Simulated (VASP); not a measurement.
Here is a VASP 6.6.1 calculation.

INCAR

```
  PREC = Accurate
  ENCUT = 520
  EDIFF = 1E-6
  ISMEAR = 0
  SIGMA = 0.012
  LREAL = False
  LASPH = True
  NELM = 60
  ALGO = Normal
  ISIF = 2
  LWAVE = False
  LCHARG = False
  GGA = PE
  NBANDS = 50
```

Contents of KPOINTS:

```
regular mesh
0
Gamma
  5 5 4
```

POSCAR

```
ReSe2
1.0
    6.6065000000      0.0000000000      0.0000000000
   -3.2505440691      5.8810702610      0.0000000000
   -1.7331874072     -1.2020717223      6.3879812794
Re Se
4 8
Direct
    0.2526000000      0.6973000000      0.5057000000
    0.7474000000      0.3027000000      0.4943000000
    0.6962000000      0.6980000000      0.5063000000
    0.3038000000      0.3020000000      0.4937000000
    0.0107000000      0.8779000000      0.2911000000
    0.9893000000      0.1221000000      0.7089000000
    0.0170000000      0.6380000000      0.7780000000
    0.9830000000      0.3620000000      0.2220000000
    0.5125000000      0.6400000000      0.7772000000
    0.4875000000      0.3600000000      0.2228000000
    0.5107000000      0.8779000000      0.2911000000
    0.4893000000      0.1221000000      0.7089000000
```

Potentials or basis: VASP PAW PBE potentials, release 64 (Re, Se).

The run is started by

```sh
$ cat potpaw_PBE.64/Re/POTCAR potpaw_PBE.64/Se/POTCAR > POTCAR
$ mpirun -np 1 vasp_std > vasp.out
```

**Question.** Predict the pressure.

**Answer.** 7.8 GPa.

**Question.** Estimate the largest force.

**Answer.** 3.085 eV/Å.

**Question.** Estimate the band gap on the k mesh.

**Answer.** 0.71 eV, indirect (least direct gap 0.89 eV).

Stress tensor (GPa, compression positive):
```
 5.89 -1.22  1.31
-1.22  7.84 -2.73
 1.31 -2.73  9.76
```

Caveat: spin-orbit coupling is left out, which moves the levels of the heavy elements; an odd mesh through Γ misses points on the zone boundary, where band edges often lie; forces of over 1 eV/Å show positions far from the minimum, so gaps and moduli don't describe the material at rest. Expect the measured gap to be larger: semilocal functionals such as PBE lack the derivative discontinuity.

The PBE single point behind this (12 atoms in its input) needed 13 min (wall time) on one MPI rank of Intel Xeon 6975P-C (Granite Rapids). The host was shared, so the time is rough.
